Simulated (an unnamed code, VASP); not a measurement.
# H4C6Br2O (P2_1/c) in two plane-wave programs

Aim: how closely do two programs agree when they are given the same cell, functional and k mesh? Of the first pair: The structure shown is the start of the unnamed-code relaxation below; VASP solves that cell, so the two are compared at the walk's first step.

Main program and level: unnamed code; plane waves, with VASP 6.6.1 beside it; PBE with D4.

## (1) The starting structure

The cell holds 104 atoms: 32 H, 48 C, 16 Br and 8 O. Its edges and angles: a = 11.169 Å, b = 8.413 Å, c = 14.911 Å, α = 90.0°, β = 91.1°, γ = 90.0°. It derives from H4C6Br2O (P2_1/c), repeated 1×2×1. As first built, before any earlier steps moved the atoms or strained the cell (in the runner's words): H4C6Br2O, space group P2_1/c, measured structure (Crystallography Open Database), 1 x 2 x 1 conventional cells; every coordinate displaced by a Gaussian of 0.01 A; bonds to H set to neutron lengths (C-H 1.089, N-H 1.015, O-H 0.983, B-H 1.19 A) where the measured ones are shorter.

## (2) the unnamed code: relaxation, PBE with D4

The unnamed code runs on its default PAW (the set named soft_2) files.

The two programs are compared at the cell with which this relaxation starts, whose forces are those of its first step.

Contents of input.yaml:

```yaml
crystal:
  lattice:
    - [11.169, 0.0, 0.0]
    - [0.0, 8.4134, 0.0]
    - [-0.27845, 0.0, 14.9084]
  atoms:
    - { symbol: H, position: [0.7903, 0.07649, 0.75376] }
    - { symbol: H, position: [0.21205, 0.32793, 0.74477] }
    - { symbol: H, position: [0.21191, 0.42382, 0.24646] }
    - { symbol: H, position: [0.78879, 0.17104, 0.25472] }
    - { symbol: H, position: [0.53871, 0.34696, 0.58946] }
    - { symbol: H, position: [0.46031, 0.09923, 0.91008] }
    - { symbol: H, position: [0.46235, 0.15328, 0.4107] }
    - { symbol: H, position: [0.53973, 0.40093, 0.09002] }
    - { symbol: H, position: [0.52112, 0.29094, 0.74683] }
    - { symbol: H, position: [0.47883, 0.04435, 0.7529] }
    - { symbol: H, position: [0.4784, 0.20717, 0.25387] }
    - { symbol: H, position: [0.52175, 0.45736, 0.24788] }
    - { symbol: H, position: [0.88677, 0.22648, 0.49] }
    - { symbol: H, position: [0.11371, 0.4787, 0.01173] }
    - { symbol: H, position: [0.11314, 0.2748, 0.51042] }
    - { symbol: H, position: [0.88614, 0.02362, 0.98806] }
    - { symbol: C, position: [0.65769, 0.20898, 0.67724] }
    - { symbol: C, position: [0.34471, 0.46185, 0.82242] }
    - { symbol: C, position: [0.34486, 0.28809, 0.32327] }
    - { symbol: C, position: [0.65559, 0.03842, 0.17764] }
    - { symbol: C, position: [0.76796, 0.13905, 0.69033] }
    - { symbol: C, position: [0.234, 0.38927, 0.8091] }
    - { symbol: C, position: [0.23307, 0.36399, 0.30952] }
    - { symbol: C, position: [0.7665, 0.11276, 0.1919] }
    - { symbol: C, position: [0.70895, 0.29397, 0.53211] }
    - { symbol: C, position: [0.29049, 0.0438, 0.96855] }
    - { symbol: C, position: [0.29126, 0.20717, 0.46703] }
    - { symbol: C, position: [0.71242, 0.45492, 0.03269] }
    - { symbol: C, position: [0.627, 0.28932, 0.60058] }
    - { symbol: C, position: [0.37397, 0.04224, 0.90016] }
[... 68 atom lines left out ...]
    - { symbol: Br, position: [0.32957, 0.60401, 0.57764] }
    - { symbol: Br, position: [0.67118, 0.85235, 0.92154] }
    - { symbol: O, position: [0.57569, 0.69817, 0.74798] }
    - { symbol: O, position: [0.42615, 0.95023, 0.7529] }
    - { symbol: O, position: [0.42645, 0.7977, 0.25319] }
    - { symbol: O, position: [0.57659, 0.55016, 0.24692] }
kpoints:
  mp_grid: { grid: [1, 1, 1] }
hamiltonian:
  xc: pbe
  dispersion: d4
scf:
  occupations: { method: fixed }
output:
  forces: true
relax:
  f_tol: 0.05
  max_steps: 150
  cell: {}
```

Started as:

```
> dft run input.yaml --threads 4 --pin off --max-ram 8192MiB --backend cpu --events-out ev --progress --plain --runs-dir out
```

Numbers of over 12 decimals in the logs are rounded to 6 here.

What it wrote:

```text
Engine: dft, aarch64-unknown-linux-gnu
Pseudopotentials: kind: paw
Pseudopotential: H, paw, valence charge 1, recommended cutoff 420 eV (normal), H.paw
Pseudopotential: C, paw, valence charge 4, recommended cutoff 420 eV (normal), C.paw
Pseudopotential: Br, paw, valence charge 7, recommended cutoff 420 eV (normal), Br.paw
Pseudopotential: O, paw, valence charge 6, recommended cutoff 420 eV (normal), O.paw
Functional definition: PBE
  parameter kappa = 0.804
  parameter beta = 0.066725
  exchange = pbe_x(kappa = kappa, mu = beta*pi^2/3)
  correlation = pbe_c(beta = beta)
Crystal: 104 atoms, lattice volume = 1400.931 Å³
Basis set: ecut = 420 eV, 27407 PW (Γ), exchange–correlation on 150×120×200 points (8 copies of the dense FFT grid, shifted against one another)
Bands: 296, of which v1, the nominal top of the filled ones, is band 192 counted from 1 (191 counted from 0)
Symmetry: 1 space group operations
Space group: P1 (ITA 1), of the structure as read, at distance tolerance 1.1e-4 Å
k-points: 1
Non-local potential: H, projectors of the file, l = 0: 2, l = 1: 1
Non-local potential: C, projectors of the file, l = 0: 2, l = 1: 2, l = 2: 1
Non-local potential: Br, projectors of the file, l = 0: 2, l = 1: 2, l = 2: 2
Non-local potential: O, projectors of the file, l = 0: 2, l = 1: 2, l = 2: 1
PAW form: soft (Blöchl's): semilocal exchange-correlation on the pseudo side does not see the compensation charge
PAW one-centre angular grid: H, 110 points (default); XC on 64 Gauss nodes
PAW one-centre angular grid: C, 110 points (default); XC on 64 Gauss nodes
PAW one-centre angular grid: Br, 110 points (default); XC on 64 Gauss nodes
PAW one-centre angular grid: O, 110 points (default); XC on 64 Gauss nodes
Initial density: superposition of atomic densities (neutral atoms: chi_scale 0, normalization atom), corrected by the library's trained network
Initial wavefunctions: pseudopotential atomic-orbital guess
Functional: x = pbe(κ = 0.804, μ = 0.219515), c = pbe(β = 0.066725)
SCF iter   1: F=—  HF=-61625.741538 eV  |F-HF|=—  |Δ(HF+E_count)|=         —  Δρ=3.05e-3  dr2=1.16e-1  ethr=1.77e-3  ⟨swp⟩=6.0  Hψ=1096  notcnv=0  defer=100
preconditioner: auto → Resta (q_TF=auto, 2.199 Å⁻¹)  ε∞=2.8  [insulator: Δε(μ)=3.778 eV  Ē_g=14.056 eV  n_scr=236 (ndim 8)  ℏωp=19.0 eV  f_vac=0.076  ε∞_Penn≈2.8]
SCF iter   2: F=—  HF=-61625.739121 eV  |F-HF|=—  |Δ(HF+E_count)|=   2.42e-3  Δρ=1.53e-3  dr2=2.22e-2  ethr=3.02e-5  ⟨swp⟩=2.0  Hψ=482  notcnv=0  defer=102
SCF iter   3: F=—  HF=-61625.744756 eV  |F-HF|=—  |Δ(HF+E_count)|=   5.63e-3  Δρ=5.55e-4  dr2=4.43e-3  ethr=5.79e-6  ⟨swp⟩=2.0  Hψ=392  notcnv=0  defer=54
automatic band count: iteration 3 solves 248 bands in place of 296: the levels show a gap, and the empty bands left out lie too high to hold charge; the band table lists the bands solved (type scf.n_extra_bands for more)
SCF iter   4: F=—  HF=-61625.745312 eV  |F-HF|=—  |Δ(HF+E_count)|=   5.56e-4  Δρ=1.39e-4  dr2=3.03e-4  ethr=1.15e-6  ⟨swp⟩=2.0  Hψ=392  notcnv=0  defer=54
SCF iter   5: F=—  HF=-61625.745557 eV  |F-HF|=—  |Δ(HF+E_count)|=   2.45e-4  Δρ=5.31e-5  dr2=3.87e-5  ethr=7.89e-8  ⟨swp⟩=2.0  Hψ=390  notcnv=0  defer=50
SCF iter   6: F=—  HF=-61625.743925 eV  |F-HF|=—  |Δ(HF+E_count)|=   1.63e-3  Δρ=2.09e-5  dr2=8.39e-6  ethr=1.01e-8  ⟨swp⟩=2.0  Hψ=435  notcnv=0  defer=50
SCF iter   7: F=—  HF=-61625.743927 eV  |F-HF|=—  |Δ(HF+E_count)|=   2.26e-6  Δρ=5.50e-6  dr2=4.59e-7  ethr=2.18e-9  ⟨swp⟩=2.0  Hψ=389  notcnv=0  defer=50
SCF iter   8: F=-61625.743928 eV  HF=-61625.743928 eV  |F-HF|=3.72e-9  |Δ(HF+E_count)|=   3.45e-7  Δρ=2.26e-6  dr2=7.91e-8  ethr=2.60e-11  ⟨swp⟩=5.0  Hψ=799  notcnv=0
SCF 1 converged in 8 iterations: F = -61625.743928 eV  dr2 = 7.91e-8
  greatest PAW one-centre occupation: 0.917 electrons in one spin orbital (limit 2), on the Br atom at site 98 (counted from 0), in its partial waves of l = 0
relax step   1: F+E_penalty+E_count = -61625.74392752 eV  Δ(F+E_penalty+E_count) = +0.000e0 eV  max|allowed force component| = 2.278e0 eV/Å  Δτ_max = 0.0000 Å  P = +1.167 GPa  Ω = 1400.931 Å³  (8 SCF iters, dr2 threshold 1.00e-7 eV, accepted)
Crystal: 104 atoms, lattice volume = 1416.204 Å³
Basis set: ecut = 420 eV, 27675 PW (Γ), exchange–correlation on 150×120×200 points (8 copies of the dense FFT grid, shifted against one another)
Initial density: handed on by an earlier stage of this run
Initial wavefunctions: those handed on with the density
iter 1 solved again at ethr=3.11e-4 eV; its pass at ethr=3.10e-3 eV (dr2=1.19e0 eV) is discarded
SCF iter   1: F=—  HF=-61626.700028 eV  |F-HF|=—  |Δ(HF+E_count)|=         —  Δρ=1.18e-2  dr2=1.21e0  ethr=3.11e-4  ⟨swp⟩=1.0  Hψ=797  notcnv=0  defer=50
[...]
cell:  # Å, volume = 1413.3301 Å³
    - [11.105625, 0.000240554, -0.059303]
    - [0.000181205, 8.590975, -0.000217788]
    - [-0.356028, -0.000391914, 14.815417]
  atoms:
    - { symbol: H, position: [0.785060, 0.070468, 0.753578] }
    - { symbol: H, position: [0.215144, 0.320711, 0.745999] }
    - { symbol: H, position: [0.214944, 0.429697, 0.246139] }
    - { symbol: H, position: [0.785361, 0.179598, 0.254034] }
    - { symbol: H, position: [0.536485, 0.348937, 0.592266] }
    - { symbol: H, position: [0.463538, 0.098644, 0.907186] }
    - { symbol: H, position: [0.463441, 0.151182, 0.407467] }
    - { symbol: H, position: [0.536746, 0.400773, 0.092503] }
    - { symbol: H, position: [0.512516, 0.283348, 0.744716] }
    - { symbol: H, position: [0.487305, 0.033206, 0.754816] }
    - { symbol: H, position: [0.487499, 0.216788, 0.255094] }
    - { symbol: H, position: [0.512616, 0.466674, 0.244867] }
    - { symbol: H, position: [0.886967, 0.238754, 0.491175] }
    - { symbol: H, position: [0.113479, 0.489104, 0.00846668] }
    - { symbol: H, position: [0.113188, 0.262026, 0.508733] }
    - { symbol: H, position: [0.887120, 0.011571, 0.991518] }
    - { symbol: C, position: [0.652901, 0.209123, 0.679937] }
    - { symbol: C, position: [0.347313, 0.459539, 0.819547] }
    - { symbol: C, position: [0.347029, 0.291019, 0.319797] }
    - { symbol: C, position: [0.653196, 0.040900, 0.180404] }
    - { symbol: C, position: [0.764423, 0.135702, 0.692100] }
    - { symbol: C, position: [0.235812, 0.386043, 0.807442] }
    - { symbol: C, position: [0.235556, 0.364557, 0.307652] }
    - { symbol: C, position: [0.764709, 0.114366, 0.192554] }
    - { symbol: C, position: [0.709620, 0.302063, 0.535177] }
    - { symbol: C, position: [0.290439, 0.051954, 0.964444] }
    - { symbol: C, position: [0.290398, 0.198399, 0.464633] }
    - { symbol: C, position: [0.709863, 0.447688, 0.035367] }
    - { symbol: C, position: [0.623934, 0.293153, 0.601540] }
    - { symbol: C, position: [0.376033, 0.042962, 0.898023] }
    - { symbol: C, position: [0.376028, 0.207084, 0.398224] }
    - { symbol: C, position: [0.624194, 0.456577, 0.101750] }
    - { symbol: C, position: [0.846889, 0.148450, 0.623577] }
    - { symbol: C, position: [0.153423, 0.398745, 0.876023] }
    - { symbol: C, position: [0.153151, 0.352071, 0.376237] }
    - { symbol: C, position: [0.847126, 0.101739, 0.123994] }
    - { symbol: C, position: [0.821741, 0.230668, 0.544179] }
    - { symbol: C, position: [0.178612, 0.481015, 0.955398] }
    - { symbol: C, position: [0.178329, 0.269958, 0.455663] }
    - { symbol: C, position: [0.821957, 0.019583, 0.044568] }
    - { symbol: Br, position: [0.000646254, 0.054009, 0.638026] }
    - { symbol: Br, position: [0.999789, 0.303953, 0.861738] }
    - { symbol: Br, position: [0.999441, 0.446638, 0.361818] }
    - { symbol: Br, position: [0.000829693, 0.196307, 0.138405] }
    - { symbol: Br, position: [0.670549, 0.411879, 0.426794] }
    - { symbol: Br, position: [0.329627, 0.161762, 0.072815] }
    - { symbol: Br, position: [0.329426, 0.088551, 0.573014] }
    - { symbol: Br, position: [0.670755, 0.337947, 0.926948] }
    - { symbol: O, position: [0.571444, 0.195122, 0.748042] }
    - { symbol: O, position: [0.428760, 0.445530, 0.751441] }
    - { symbol: O, position: [0.428426, 0.304824, 0.251638] }
    - { symbol: O, position: [0.571739, 0.054833, 0.248514] }
    - { symbol: H, position: [0.785589, 0.570924, 0.754245] }
    - { symbol: H, position: [0.214620, 0.820434, 0.746033] }
    - { symbol: H, position: [0.214845, 0.929215, 0.245921] }
    - { symbol: H, position: [0.785289, 0.679282, 0.253791] }
    - { symbol: H, position: [0.536724, 0.849029, 0.592977] }
    - { symbol: H, position: [0.463769, 0.599474, 0.907113] }
    - { symbol: H, position: [0.463716, 0.650956, 0.407168] }
    - { symbol: H, position: [0.536815, 0.901017, 0.092719] }
    - { symbol: H, position: [0.512713, 0.783395, 0.745243] }
    - { symbol: H, position: [0.487894, 0.533526, 0.754937] }
    - { symbol: H, position: [0.487735, 0.716725, 0.254835] }
    - { symbol: H, position: [0.512692, 0.966755, 0.245069] }
    - { symbol: H, position: [0.887182, 0.739214, 0.491730] }
    - { symbol: H, position: [0.113111, 0.988820, 0.00852447] }
    - { symbol: H, position: [0.113264, 0.760849, 0.508384] }
    - { symbol: H, position: [0.887187, 0.510939, 0.991351] }
[...]
- { symbol: C, position: [0.847277, 0.648827, 0.624165] }
    - { symbol: C, position: [0.153006, 0.898438, 0.876103] }
    - { symbol: C, position: [0.153222, 0.851217, 0.375964] }
    - { symbol: C, position: [0.847144, 0.601340, 0.123751] }
    - { symbol: C, position: [0.822026, 0.731006, 0.544775] }
    - { symbol: C, position: [0.178285, 0.980630, 0.955489] }
    - { symbol: C, position: [0.178453, 0.769034, 0.455362] }
    - { symbol: C, position: [0.821970, 0.519096, 0.044355] }
    - { symbol: Br, position: [0.00104853, 0.554394, 0.638498] }
    - { symbol: Br, position: [-0.000829207, 0.804195, 0.861770] }
    - { symbol: Br, position: [0.999461, 0.945677, 0.361627] }
    - { symbol: Br, position: [0.000881615, 0.695848, 0.138117] }
    - { symbol: Br, position: [0.670637, 0.911863, 0.427346] }
    - { symbol: Br, position: [0.329829, 0.662202, 0.072756] }
    - { symbol: Br, position: [0.329854, 0.588166, 0.572776] }
    - { symbol: Br, position: [0.670752, 0.838332, 0.927202] }
    - { symbol: O, position: [0.571869, 0.695408, 0.748710] }
    - { symbol: O, position: [0.428357, 0.945003, 0.751492] }
    - { symbol: O, position: [0.428640, 0.804757, 0.251438] }
    - { symbol: O, position: [0.571729, 0.554688, 0.248233] }
```

Wall time 81 s (4 threads of Arm Neoverse V1, shared host); peak memory 1.4 GiB.

## (3) VASP: single point, PBE with D4, start cell, pair 1

The same cell, functional and mesh now go to VASP, with its own data sets.

Lines of VASP's logs that name or quote its potential files are left out.

Contents of INCAR:

```
SYSTEM = H4C6Br2O
PREC = Accurate
ENCUT = 520
EDIFF = 1E-06
NELM = 120
ISMEAR = 0
SIGMA = 0.01
LREAL = Auto
ALGO = Normal
GGA = PE
IVDW = 13
NBANDS = 264
LORBIT = 11
LWAVE = .FALSE.
LCHARG = .FALSE.
ISIF = 2
LASPH = .TRUE.
GGA_COMPAT = .FALSE.
EFERMI = MIDGAP
NCORE = 2
```

Contents of POSCAR:

```
H4C6Br2O
1.0
   11.1690000000      0.0000000000      0.0000000000
    0.0000000000      8.4134000000      0.0000000000
   -0.2784500000      0.0000000000     14.9084000000
H C Br O
32 48 16 8
Direct
    0.7903022027      0.0764851309      0.7537629793
    0.2120494819      0.3279292557      0.7447680502
    0.2119103173      0.4238239000      0.2464583725
    0.7887928542      0.1710366796      0.2547221701
    0.5387084820      0.3469584235      0.5894596335
    0.4603107790      0.0992345544      0.9100775402
    0.4623475504      0.1532792926      0.4107013496
    0.5397320194      0.4009318468      0.0900230742
    0.5211168466      0.2909406423      0.7468272920
    0.4788292921      0.0443459244      0.7528976953
    0.4784036338      0.2071695153      0.2538703013
    0.5217496906      0.4573656310      0.2478803896
    0.8867705436      0.2264839423      0.4899989268
    0.1137135532      0.4787006442      0.0117316412
    0.1131368608      0.2747997242      0.5104169462
    0.8861424859      0.0236170870      0.9880604223
    0.7886695919      0.5788622911      0.7539977462
    0.2112027596      0.8286186322      0.7449223257
    0.2116738648      0.9235861839      0.2455930885
    0.7876218812      0.6738655003      0.2551581659
    0.5396112656      0.8461858464      0.5893992648
    0.4606925191      0.5976894002      0.9095878833
    0.4614265256      0.6533506074      0.4107483030
    0.5400885717      0.9020253405      0.0896004937
    0.5202304646      0.7912496731      0.7468272920
    0.4783769421      0.5431216868      0.7527098817
    0.4792568915      0.7071695153      0.2532599072
    0.5212719224      0.9570447144      0.2466730166
    0.8872064422      0.7270425749      0.4884494647
    0.1136893055      0.9768345734      0.0107590352
[... 68 atom lines left out ...]
    0.4253178026      0.2972044596      0.2527367122
    0.5748097827      0.0503482540      0.2472632878
    0.5756894360      0.6981719638      0.7479810040
    0.4261477628      0.9502341503      0.7528976953
    0.4264483431      0.7977036632      0.2531928309
    0.5765919248      0.5501580812      0.2469211988
```

Contents of KPOINTS:

```
Automatic mesh
0
Gamma
1 1 1
0 0 0
```

PAW data sets: H, C, Br and O (PBE family, release 64).

Started as:

```
> mpirun -np 8 vasp_gam
```

What it wrote:

```text
[banner, memory and clock lines left out]
running    8 mpi-ranks, on    1 nodes
[...]
LDA part: xc-table for (Slater+PW92), standard interpolation
 POSCAR, INCAR and KPOINTS ok, starting setup
[...]
entering main loop
       N       E                     dE             d eps       ncg     rms          rms(c)
DAV:   1     0.367270327811E+04    0.36727E+04   -0.19493E+05   528   0.136E+03
DAV:   2    -0.147889224676E+03   -0.38206E+04   -0.36141E+04   816   0.307E+02
DAV:   3    -0.668360241399E+03   -0.52047E+03   -0.51395E+03   640   0.120E+02
DAV:   4    -0.685213892673E+03   -0.16854E+02   -0.16776E+02   640   0.238E+01
[...]
DAV:  15    -0.628203378651E+03   -0.36715E-04   -0.83475E-05   592   0.193E-02    0.264E-02
DAV:  16    -0.628203378698E+03   -0.47450E-07   -0.24180E-05   624   0.102E-02    0.129E-02
DAV:  17    -0.628203378334E+03    0.36434E-06   -0.36642E-06   528   0.447E-03
   1 F= -.63908963E+03 E0= -.63908963E+03  d E =0.000000E+00
```

From OUTCAR (step 3):

```text
  FREE ENERGIE OF THE ION-ELECTRON SYSTEM (eV)
  ---------------------------------------------------
  free  energy   TOTEN  =      -639.0896325721 eV

  energy  without entropy=     -639.0896325721  energy(sigma->0) =     -639.08963257
```

The run ends at a pressure of 1.30 GPa, with forces up to 2.7 eV/Å.

## (4) Comparison

Known differences besides the potentials themselves: fixed occupations in the unnamed code, narrow Gaussian smearing in VASP; the cutoff is 420 eV in the unnamed code and 520 eV in VASP (PREC = Accurate, projectors in real space). Total energies have different zeros and are not compared.

Forces on 10 of the 104 atoms, those with the largest forces and the largest differences (eV/Å; atoms numbered as in POSCAR):

```tsv
atom	unnamed code x, y, z	VASP x, y, z
H11	1.023, -1.147, 0.123	1.118, -1.236, 0.096
C33	-1.244, 0.232, 1.358	-1.151, 0.216, 1.283
C35	-0.390, 0.964, -1.914	-0.474, 0.978, -1.832
C37	-0.088, -1.021, 1.738	-0.080, -1.034, 1.765
C45	-1.067, 0.904, -1.418	-1.101, 0.916, -1.405
C57	-0.631, 0.599, -0.828	-0.532, 0.590, -0.914
C58	0.302, -0.827, -2.196	0.208, -0.839, -2.114
C60	0.664, 0.081, 0.224	0.761, 0.096, 0.130
C79	-2.278, 0.645, 1.145	-2.301, 0.646, 1.174
O99	-1.215, 1.289, 0.225	-1.179, 1.363, 0.153
```

The forces differ by 35 meV/Å r.m.s., which is 6.1 % of the r.m.s. force of 0.583 eV/Å (both taken over all components).

## (5) the unnamed code: relaxation, PBE with D4

This run makes the geometry at which the two programs are then compared. The cell compared in this pair holds 1413.33 Å³, against 1400.93 Å³ for the pair before.

The structure compared here is the end of the unnamed-code relaxation.

This is the run of step 2 again, met here at its other cell.

[end of part 1 of 2]

[Lines on the potential files, build, host, timing and source positions are cut from VASP's logs without a mark.]

[Logs are printed without paths, hosts, clocks, repeated set-up lines and the standing remarks that a program may print on its own settings, such as how far it seeks lower states.]

[Hosts, paths, dates, database ids (printed as entryN), source tags and the programs' standing remarks are cut or masked in the printed files.]

[VASP runs that did not converge can be left out without a line of their own.]
